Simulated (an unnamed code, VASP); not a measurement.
# AgCl (Chlorargyrite): VASP beside the unnamed code, part 2 of 2

Wanted: the spread between two codes on one cell, functional and k mesh. The cell is taken from a series of runs on this material, whose earlier steps may have relaxed, scaled, displaced or heated it; both programs get it as it stands.

VASP 6.6.1 and the unnamed code.

So far: Set-up; VASP: dielectric response, PBE.

## Step 3: unnamed code: dielectric response, PBE

Level of this step: the unnamed code beside VASP: Kohn-Sham DFT, plane waves, PBE (unnamed code).

The unnamed code runs on its default PAW (the set named soft_2) files.

The same cell, functional and mesh now go to the unnamed code, which takes its cutoff from its data sets.

Contents of input.yaml:

```yaml
crystal:
  lattice:
    - [0.0, 2.735, 2.735]
    - [2.735, 0.0, 2.735]
    - [2.735, 2.735, 0.0]
  atoms:
    - { symbol: Ag, position: [0.0, 0.0, 0.0] }
    - { symbol: Cl, position: [0.5, 0.5, 0.5] }
kpoints:
  mp_grid: { grid: [8, 8, 8] }
hamiltonian:
  xc: pbe
scf:
  occupations: { method: fixed }
dielectric: {}
```

Command:

```sh
dft run input.yaml --threads 4 --pin off --max-ram 7372MiB --backend cpu --events-out ev --progress --plain --runs-dir out
```

Numbers of over 12 decimals in the logs are rounded to 6 here.

What it wrote:

```text
Engine: dft, aarch64-unknown-linux-gnu
Pseudopotentials: kind: paw
Pseudopotential: Ag, paw, valence charge 19, recommended cutoff 420 eV (normal), Ag.paw
Pseudopotential: Cl, paw, valence charge 7, recommended cutoff 420 eV (normal), Cl.paw
Functional definition: PBE
  parameter kappa = 0.804
  parameter beta = 0.066725
  exchange = pbe_x(kappa = kappa, mu = beta*pi^2/3)
  correlation = pbe_c(beta = beta)
Crystal: 2 atoms, lattice volume = 40.917 Å³
Basis set: ecut = 420 eV, 821 PW (Γ), exchange–correlation on 54×54×54 points (8 copies of the dense FFT grid, shifted against one another)
Bands: 17, of which v1, the nominal top of the filled ones, is band 13 counted from 1 (12 counted from 0)
Symmetry: 48 space group operations
k-points: 59 of 512 (irreducible under 8 space group operations, time reversal used)
Non-local potential: Ag, projectors of the file, l = 0: 3, l = 1: 2, l = 2: 2, l = 3: 1
Non-local potential: Cl, projectors of the file, l = 0: 2, l = 1: 2, l = 2: 2
PAW form: soft (Blöchl's): semilocal exchange-correlation on the pseudo side does not see the compensation charge
PAW one-centre angular grid: Ag, 590 points (default); XC on 64 Gauss nodes
PAW one-centre angular grid: Cl, 110 points (default); XC on 64 Gauss nodes
Initial density: superposition of atomic densities (neutral atoms: chi_scale 0, normalization atom), corrected by the library's trained network
Initial wavefunctions: pseudopotential atomic-orbital guess
Functional: x = pbe(κ = 0.804, μ = 0.219515), c = pbe(β = 0.066725)
SCF iter   1: F=—  HF=-8670.860994 eV  |F-HF|=—  |Δ(HF+E_count)|=         —  Δρ=7.51e-4  dr2=1.49e-4  ethr=1.77e-3  ⟨swp⟩=4.9  Hψ=4210  notcnv=0  defer=101
preconditioner: auto → none  [insulator: Δε(μ)=0.897 eV  Ē_g=11.124 eV  n_scr=14 (ndim 8)  ℏωp=24.6 eV  f_vac=0.026  ε∞_Penn≈5.9]
SCF iter   2: F=—  HF=-8670.861636 eV  |F-HF|=—  |Δ(HF+E_count)|=   6.42e-4  Δρ=2.80e-4  dr2=1.90e-5  ethr=5.74e-7  ⟨swp⟩=2.9  Hψ=2604  notcnv=0  defer=114
SCF iter   3: F=—  HF=-8670.861645 eV  |F-HF|=—  |Δ(HF+E_count)|=   9.72e-6  Δρ=1.53e-4  dr2=3.78e-6  ethr=7.29e-8  ⟨swp⟩=2.1  Hψ=1481  notcnv=0  defer=60
SCF iter   4: F=—  HF=-8670.861648 eV  |F-HF|=—  |Δ(HF+E_count)|=   2.74e-6  Δρ=6.20e-5  dr2=7.38e-7  ethr=1.46e-8  ⟨swp⟩=2.1  Hψ=1478  notcnv=0  defer=2
SCF iter   5: F=—  HF=-8670.861663 eV  |F-HF|=—  |Δ(HF+E_count)|=   1.50e-5  Δρ=1.29e-5  dr2=3.36e-8  ethr=2.84e-9  ⟨swp⟩=2.0  Hψ=1519  notcnv=0
SCF iter   6: F=—  HF=-8670.861663 eV  |F-HF|=—  |Δ(HF+E_count)|=   7.63e-8  Δρ=5.10e-6  dr2=7.83e-9  ethr=1.29e-10  ⟨swp⟩=2.0  Hψ=1499  notcnv=0
SCF iter   7: F=-8670.861663 eV  HF=-8670.861663 eV  |F-HF|=4.37e-11  |Δ(HF+E_count)|=   5.50e-9  Δρ=4.07e-7  dr2=4.40e-11  ethr=1.00e-12  ⟨swp⟩=3.6  Hψ=4103  notcnv=0
SCF 1 converged in 7 iterations: F = -8670.861663 eV  dr2 = 4.40e-11
  greatest PAW one-centre occupation: 1.000 electrons in one spin orbital (limit 2), on the Ag atom at site 0 (counted from 0), in its partial waves of l = 0
DFPT response loops at Γ: preconditioner auto → none (the input reference at scf.mixing.eps_inf says where Resta's filter doesn't serve); β = 0.50; Broyden in place of MSR1
── the response to a field inside a basis, on 8×8×8 k-points: an SCF that follows is theirs, and a resumed run solves both again ──
Bands: 14, of which v1, the nominal top of the filled ones, is band 13 counted from 1 (12 counted from 0)
k-points: 60 of 512 (irreducible under 12 space group operations)
Initial density: handed on by an earlier stage of this run
Initial wavefunctions: pseudopotential atomic-orbital guess (no wavefunctions were taken with the density)
Eigensolver: Dense (60 Hₖ)
SCF iter   1: F=—  HF=-8670.857850 eV  |F-HF|=—  |Δ(HF+E_count)|=         —  Δρ=3.80e-4  dr2=6.79e-6  ethr=1.00e-1
preconditioner: auto → none  [insulator: Δε(μ)=1.178 eV  Ē_g=8.036 eV  n_scr=14 (ndim 8)  ℏωp=24.6 eV  f_vac=0.026  ε∞_Penn≈10.4]
SCF iter   2: F=—  HF=-8670.857860 eV  |F-HF|=—  |Δ(HF+E_count)|=   9.84e-6  Δρ=1.90e-4  dr2=2.65e-6  ethr=2.61e-8
SCF iter   3: F=—  HF=-8670.857864 eV  |F-HF|=—  |Δ(HF+E_count)|=   4.19e-6  Δρ=7.51e-5  dr2=1.51e-6  ethr=1.02e-8
SCF iter   4: F=-8670.857864 eV  HF=-8670.857864 eV  |F-HF|=3.20e-10  |Δ(HF+E_count)|=   2.31e-7  Δρ=9.90e-6  dr2=1.77e-8  ethr=5.79e-9
SCF 1 converged in 4 iterations: F = -8670.857864 eV  dr2 = 1.77e-8
DFPT response loops at Γ: mixed as the last ones told, above
SCF converged after 7 iterations
Free energy (F): -8670.861663 eV
Harris-Foulkes:  -8670.861663 eV  (|F-HF|=4.37e-11)
Internal energy: -8670.861663 eV  (E = F + TS)
E sigma→0 (E₀):  -8670.861663 eV
Fermi energy:    8.823684 eV
--- Per-component energies (eV) ---
  E_band       = -344.111029
  E_kinetic    = 690.203870
  E_local      = -3146.810359  (includes V_loc(G=0)·N_el)
  E_nonlocal   = 112.577906
  E_hartree    = 1384.248110
  E_xc         = -290.510447
  E_vxc        = -354.914039  (∫ρ·V_xc dr)
  E_paw        = -4564.778714  (= ΣΔE_a)
  E_vpaw       = -413.665387  (= ΣTr[D̂ρ^β])
  E_aug_tail   = 0.000415  (compensation charges beyond the density's cutoff)
  E_ewald      = -2855.792444
  E_smearing   = -0.000000  (= −TS)
  E_closure    = 0.000000  (closes the sum)
  Σ components = -8670.861663   (vs F -8670.861663, Δ=0.00e0)
--- Band table (eV; the first three rows and the last of 59) ---
  k-point 0: bands = [... 9 lower, 6.2496, 6.3309, 6.3309, 6.3309, 9.7288, 19.4913, 19.4913, 19.4913]
  k-point 1: bands = [... 9 lower, 6.2666, 6.5181, 7.1420, 7.1420, 10.4649, 18.1961, 19.2107, 19.2107]
  k-point 2: bands = [... 9 lower, 6.4058, 6.6828, 7.9573, 7.9573, 11.8073, 16.5938, 17.9251, 17.9251]
  k-point 58: bands = [... 9 lower, 6.6990, 6.7447, 6.7573, 7.5456, 13.0714, 16.6893, 16.6893, 16.8290]
--- Dielectric response (ions clamped): 3 representative field directions + reference, inside a basis on a mesh of 512 k-points (Σ response iterations 15) ---
  ε∞ (high-frequency dielectric tensor):
        5.238965     0.000000    -0.000000
        0.000000     5.238965     0.000000
       -0.000000     0.000000     5.238965
  Born effective charges Z* (e; rows j = field, columns β = displacement):
    site 0:
         1.42338    0.00000   -0.00000
        -0.00000    1.42338   -0.00000
         0.00000    0.00000    1.42338
    site 1:
        -1.42338   -0.00000    0.00000
         0.00000   -1.42338    0.00000
        -0.00000   -0.00000   -1.42338
  Z* charge neutrality: 7.563e-4 e pre-enforcement
  solved inside a basis spanned on kpoints, on 8×8×8 k-points, its susceptibility summed on 12×12×12: ε∞ is read to err by 1.3e-2, Z* by 2.0e-2 e (field_mesh: kpoints solves on kpoints); Z* is corrected for what the basis lacks
```

It took 8.7 s on 4 threads of Arm Neoverse V2, shared host; peak memory 0.51 GiB.

## Step 4: Side by side

Known differences besides the potentials themselves: fixed occupations in the unnamed code, narrow Gaussian smearing in VASP; VASP's response is taken on the typed mesh, the unnamed code refines its own for the field response alone; the data sets hold 26 valence electrons in the unnamed code (on its default PAW (the set named soft_2) files) and 18 in VASP; the cutoff is 420 eV in the unnamed code and 400 eV in VASP. Total energies have different zeros and are not compared.

Both answers:

```tsv
quantity	unnamed code	VASP	difference
ε∞ xx	5.24	5.20	+0.83 %
ε∞ yy	5.24	5.20	+0.83 %
ε∞ zz	5.24	5.20	+0.83 %
```

## Step 5: What came out

- difference in ε∞ xx (dielectric response, PBE): 0.83 %

What this shows: The difference in ε∞ xx is 0.83 % (dielectric response, PBE), within the 5 % picked in this series as the mark of a large difference. The data sets hold unlike numbers of valence electrons (26 in the unnamed code and 18 in VASP), so part of the differences may come from the potentials. How closely two codes agree says nothing of how well the functional describes the real material.

[Lines on the potential files, build, host, timing and source positions are cut from VASP's logs without a mark.]

[Logs are printed without paths, hosts, clocks, repeated set-up lines and the standing remarks that a program may print on its own settings, such as how far it seeks lower states.]

[Hosts, paths, dates, database ids (printed as entryN), source tags and the programs' standing remarks are cut or masked in the printed files.]

[VASP runs that did not converge can be left out without a line of their own.]
